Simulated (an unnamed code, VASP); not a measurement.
# Mg4Zr4Cd2MoPb4 in two plane-wave programs, part 2 of 2

Wanted: the spread between two codes on one cell, functional and k mesh. The structure shown is the end of the VASP relaxation below.

VASP 6.6.1 and the unnamed code.

So far: The starting structure; VASP: relaxation, PBE.

### 3. The unnamed code: single point, PBE

Level of this step: the unnamed code beside VASP: Kohn-Sham DFT, plane waves, PBE (unnamed code).

The unnamed code runs on its default PAW (the set named soft_2) files.

The same cell, functional, mesh and smearing now go to the unnamed code, which takes its cutoff from its data sets.

input.yaml

```yaml
crystal:
  lattice:
    - [-3.3218071, 5.02374196, 5.68631681]
    - [3.3218071, -5.02374196, 5.68631681]
    - [3.3218071, 5.02374196, -5.68631681]
  atoms:
    - { symbol: Pb, position: [0.43258672, 0.18300438, 0.25008739] }
    - { symbol: Pb, position: [0.89214916, 0.65010988, 0.25776205] }
    - { symbol: Pb, position: [0.89187621, 0.13383602, 0.74098671] }
    - { symbol: Pb, position: [0.43250225, 0.68156881, 0.74859731] }
    - { symbol: Cd, position: [0.16645313, 0.16639486, 0.49929378] }
    - { symbol: Cd, position: [0.15812975, 0.65847137, 0.99919018] }
    - { symbol: Mo, position: [0.68027934, 0.18072244, 0.99884099] }
    - { symbol: Zr, position: [0.0669453, 0.32392233, 0.24267867] }
    - { symbol: Zr, position: [0.57706557, 0.83316569, 0.24329414] }
    - { symbol: Zr, position: [0.58042914, 0.32336593, 0.75595789] }
    - { symbol: Zr, position: [0.08978714, 0.8335784, 0.75530366] }
    - { symbol: Mg, position: [0.34523493, 0.33715292, 0.99628776] }
    - { symbol: Mg, position: [0.84043713, 0.84870877, 0.00241791] }
    - { symbol: Mg, position: [0.84041601, 0.33720941, 0.49094574] }
    - { symbol: Mg, position: [0.34531679, 0.84823797, 0.50740502] }
hamiltonian:
  xc: pbe
  pseudopotentials: { kind: paw }
kpoints:
  mp_grid: { grid: [3, 3, 3] }
scf:
  occupations: { method: methfessel_paxton, width: 0.15 }
  n_extra_bands: 7
output:
  forces: true
  eigenvalues: true
```

Run with:

```bash
> dft run input.yaml --threads 4 --pin off --max-ram 9216MiB --backend cpu --events-out ev --progress --plain --runs-dir out
```

Numbers of over 12 decimals in the logs are rounded to 6 here.

Log:

```text
scf.n_extra_bands = 7 over 99 filled bands (N_el = 198.0): the run solves 106 bands
Engine: dft, x86_64-unknown-linux-gnu
Pseudopotentials: kind: paw
Pseudopotential: Pb, paw, valence charge 14, recommended cutoff 420 eV (normal), Pb.paw
Pseudopotential: Cd, paw, valence charge 20, recommended cutoff 420 eV (normal), Cd.paw
Pseudopotential: Mo, paw, valence charge 14, recommended cutoff 420 eV (normal), Mo.paw
Pseudopotential: Zr, paw, valence charge 12, recommended cutoff 420 eV (normal), Zr.paw
Pseudopotential: Mg, paw, valence charge 10, recommended cutoff 420 eV (normal), Mg.paw
Functional definition: PBE
  parameter kappa = 0.804
  parameter beta = 0.066725
  exchange = pbe_x(kappa = kappa, mu = beta*pi^2/3)
  correlation = pbe_c(beta = beta)
Crystal: 15 atoms, lattice volume = 379.571 Å³
Basis set: ecut = 420 eV, 7369 PW (Γ), exchange–correlation on 120×120×120 points (8 copies of the dense FFT grid, shifted against one another)
Bands: 106, of which v1, the nominal top of the filled ones, is band 99 counted from 1 (98 counted from 0)
Symmetry: 1 space group operations
Space group: P1 (ITA 1), of the structure as read, at distance tolerance 7.2e-5 Å
k-points: 14 of 27 (time reversal used)
Non-local potential: Pb, projectors of the file, l = 0: 2, l = 1: 2, l = 2: 2, l = 3: 2
Non-local potential: Cd, projectors of the file, l = 0: 3, l = 1: 2, l = 2: 2, l = 3: 1
Non-local potential: Mo, projectors of the file, l = 0: 3, l = 1: 2, l = 2: 2, l = 3: 1
Non-local potential: Zr, projectors of the file, l = 0: 3, l = 1: 2, l = 2: 2, l = 3: 2
Non-local potential: Mg, projectors of the file, l = 0: 3, l = 1: 2, l = 2: 1
PAW form: soft (Blöchl's): semilocal exchange-correlation on the pseudo side does not see the compensation charge
PAW one-centre angular grid: Pb, 590 points (default); XC on 64 Gauss nodes
PAW one-centre angular grid: Cd, 590 points (default); XC on 64 Gauss nodes
PAW one-centre angular grid: Mo, 590 points (default); XC on 64 Gauss nodes
PAW one-centre angular grid: Zr, 590 points (default); XC on 64 Gauss nodes
PAW one-centre angular grid: Mg, 110 points (default); XC on 64 Gauss nodes
Initial density: superposition of atomic densities (neutral atoms: chi_scale 0, normalization atom), corrected by the library's trained network
Initial wavefunctions: pseudopotential atomic-orbital guess
Functional: x = pbe(κ = 0.804, μ = 0.219515), c = pbe(β = 0.066725)
SCF iter   1: F=—  HF=-93518.881790 eV  |F-HF|=—  |Δ(HF+E_count)|=         —  Δρ=3.95e-3  dr2=1.16e-1  ethr=1.77e-3  ⟨swp⟩=5.6  Hψ=5635  notcnv=0
preconditioner: auto → Kerker (q_TF=auto, 2.448 Å⁻¹)  [metal: Δε(μ)=0.055 eV  Ē_g=9.609 eV  σ=0.150 eV  W_gap=0.30  n_scr=88 (ndim 8)  ℏωp=20.0 eV  f_vac=0.009  D(μ)=11.41/eV (n_scr^D=80)]
SCF iter   2: F=—  HF=-93518.871545 eV  |F-HF|=—  |Δ(HF+E_count)|=   1.02e-2  S|Δr|=    0.00e0  Δρ=2.23e-3  dr2=3.67e-2  ethr=5.87e-5  ⟨swp⟩=2.0  Hψ=2630  notcnv=0
SCF iter   3: F=—  HF=-93518.867486 eV  |F-HF|=—  |Δ(HF+E_count)|=   4.06e-3  S|Δr|=    0.00e0  Δρ=4.44e-4  dr2=1.97e-3  ethr=1.86e-5  ⟨swp⟩=2.0  Hψ=1766  notcnv=0
SCF iter   4: F=—  HF=-93518.867279 eV  |F-HF|=—  |Δ(HF+E_count)|=   2.07e-4  S|Δr|=    0.00e0  Δρ=1.56e-4  dr2=1.66e-4  ethr=9.93e-7  ⟨swp⟩=2.0  Hψ=1944  notcnv=0
SCF iter   5: F=—  HF=-93518.867248 eV  |F-HF|=—  |Δ(HF+E_count)|=   3.15e-5  S|Δr|=    0.00e0  Δρ=5.95e-5  dr2=2.45e-5  ethr=8.37e-8  ⟨swp⟩=2.1  Hψ=2841  notcnv=0
SCF iter   6: F=—  HF=-93518.867425 eV  |F-HF|=—  |Δ(HF+E_count)|=   1.77e-4  S|Δr|=    0.00e0  Δρ=1.68e-5  dr2=2.45e-6  ethr=1.24e-8  ⟨swp⟩=2.0  Hψ=2789  notcnv=0
SCF iter   7: F=—  HF=-93518.867425 eV  |F-HF|=—  |Δ(HF+E_count)|=   1.58e-7  S|Δr|=    0.00e0  Δρ=5.87e-6  dr2=3.00e-7  ethr=1.24e-9  ⟨swp⟩=2.0  Hψ=1954  notcnv=0
SCF iter   8: F=-93518.867425 eV  HF=-93518.867425 eV  |F-HF|=3.40e-8  |Δ(HF+E_count)|=  4.66e-10  S|Δr|=    0.00e0  Δρ=2.60e-6  dr2=6.04e-8  ethr=5.05e-11  ⟨swp⟩=6.9  Hψ=6658  notcnv=0
SCF 1 converged in 8 iterations: F = -93518.867425 eV  dr2 = 6.04e-8
  greatest PAW one-centre occupation: 1.000 electrons in one spin orbital (limit 2), on the Cd atom at site 4 (counted from 0), in its partial waves of l = 0
SCF converged after 8 iterations
Stability not checked: this state was not tested for a lower state beside it, because cold or Methfessel-Paxton smearing, or corrected tetrahedra, fill the levels in a way that the test cannot read (fill_not_monotonic; see scf.lower_state_search)
Free energy (F): -93518.867425 eV
Harris-Foulkes:  -93518.867425 eV  (|F-HF|=3.40e-8)
Internal energy: -93518.876646 eV  (E = F + TS)
E sigma→0 (E₀):  -93518.869730 eV
Entropy (-TS):   0.009221 eV (0.615 meV/atom)
Fermi energy:    10.673379 eV
Step filling:    the computed levels leave a gap of 0.0226 eV = 0.2 smearing widths at the electron count; against every level under it full and every level over it empty, smearing changes F+E_penalty+E_count by +14.500 meV and its σ→0 estimate by +12.195 meV
--- Per-component energies (eV) ---
  E_band       = -3075.114406
  E_kinetic    = 4234.621580
  E_local      = -22279.967387  (includes V_loc(G=0)·N_el)
  E_nonlocal   = 2313.577814
  E_hartree    = 8889.247374
  E_xc         = -2170.799907
  E_vxc        = -2101.344341  (∫ρ·V_xc dr)
  E_paw        = -65989.780821  (= ΣΔE_a)
  E_vpaw       = -3020.502749  (= ΣTr[D̂ρ^β])
  E_aug_tail   = 0.000362  (compensation charges beyond the density's cutoff)
  E_ewald      = -18515.775661
  E_smearing   = 0.009221  (= −TS)
  E_closure    = 0.000000  (closes the sum)
  Σ components = -93518.867425   (vs F -93518.867425, Δ=0.00e0)
--- Forces (eV/Å), atoms counted from 1 ---
  atom   1  Pb     0.00900287    -0.00462311     0.02798015
  atom   2  Pb     0.03618556    -0.02509561     0.01622696
  atom   3  Pb    -0.03547008     0.01130891     0.01367030
  atom   4  Pb    -0.00762629     0.00148242     0.02732723
  atom   5  Cd     0.00037750    -0.00190922     0.00364426
  atom   6  Cd    -0.00124053     0.00323036     0.01003907
  atom   7  Mo    -0.00147821     0.00111442    -0.06789613
  atom   8  Zr    -0.01148247    -0.00291775    -0.00103091
  atom   9  Zr    -0.00797804    -0.01540539     0.00081178
  atom  10  Zr     0.01070087     0.01443080     0.00208905
  atom  11  Zr     0.00806387     0.02410670    -0.00478202
  atom  12  Mg     0.00714657     0.00440474    -0.00431925
  atom  13  Mg    -0.00765426    -0.00735888    -0.01064183
  atom  14  Mg     0.00920094    -0.00673626    -0.00849620
  atom  15  Mg    -0.00774851     0.00396956    -0.00456799
  max |Σ_I F_I| component: 5.45e-5 eV/Å
--- Band table (eV; the first three rows and the last of 14) ---
  k-point 0: bands = [... 95 lower, 9.7624, 10.3595, 10.6409, 10.6995, 11.0163, 11.0292, 11.0898, 11.1998, ... 3 higher]
  k-point 1: bands = [... 95 lower, 9.9845, 10.2721, 10.2993, 10.5333, 10.7779, 10.8676, 11.0304, 11.1266, ... 3 higher]
  k-point 2: bands = [... 95 lower, 9.9562, 10.2759, 10.5620, 10.7416, 10.7612, 10.9229, 10.9292, 11.1958, ... 3 higher]
  k-point 13: bands = [... 95 lower, 9.9908, 10.4024, 10.5149, 10.6069, 10.7686, 10.8368, 10.9629, 11.1466, ... 3 higher]
```

It took 7.7 s on 4 threads of Intel Xeon Platinum 8488C (Sapphire Rapids), shared host; peak memory 1.5 GiB; 30 s of CPU time.

### 4. Side by side

Known differences besides the potentials themselves: the data sets hold 198 valence electrons in the unnamed code (default PAW (the set named soft_2) files) and 102 in VASP; the cutoff is 420 eV in the unnamed code and 280 eV in VASP (PREC = Normal, projectors in real space); VASP leaves aspherical gradient terms in its spheres out (LASPH is not set), the unnamed code keeps them. Total energies have different zeros and are not compared.

At this near-relaxed geometry the largest component of a force difference is 69 meV/Å. VASP's last cycles still show a density residual of 3e-03, so its state may not be settled.

### 5. Other set-ups

Further runs change the set-up of one program: the unnamed code's method, potentials or start, or VASP's data sets, cutoff or form of LDA. The table gives the unnamed code less VASP for each quantity, since a change that brings one quantity closer may part another.

| run | r.m.s. force difference (meV/Å) |
| --- | --- |
| as above | 15 |
| unnamed code's larger PAW set (cutoff 760 eV) | 16 |

The further unnamed-code run took 35 s on 4 threads of Intel Xeon Platinum 8488C (Sapphire Rapids), shared host.

### 6. Outcome

```json
{"r.m.s. force difference (single point, PBE)": "15 meV/Å"}
```

What this shows: The r.m.s. force difference is 15 meV/Å (single point, PBE), beyond the 12 meV/Å picked in this series as the mark of a large difference. For single point, PBE, no further run moves any of the tabulated differences by more than a quarter of its size. 1 further run of this series is not shown here. How closely two codes agree says nothing of how well the functional describes the real material.

[Lines on the potential files, build, host, timing and source positions are cut from VASP's logs without a mark.]

[Logs are printed without paths, hosts, clocks, repeated set-up lines and the standing remarks that a program may print on its own settings, such as how far it seeks lower states.]

[Hosts, paths, dates, database ids (printed as entryN), source tags and the programs' standing remarks are cut or masked in the printed files.]
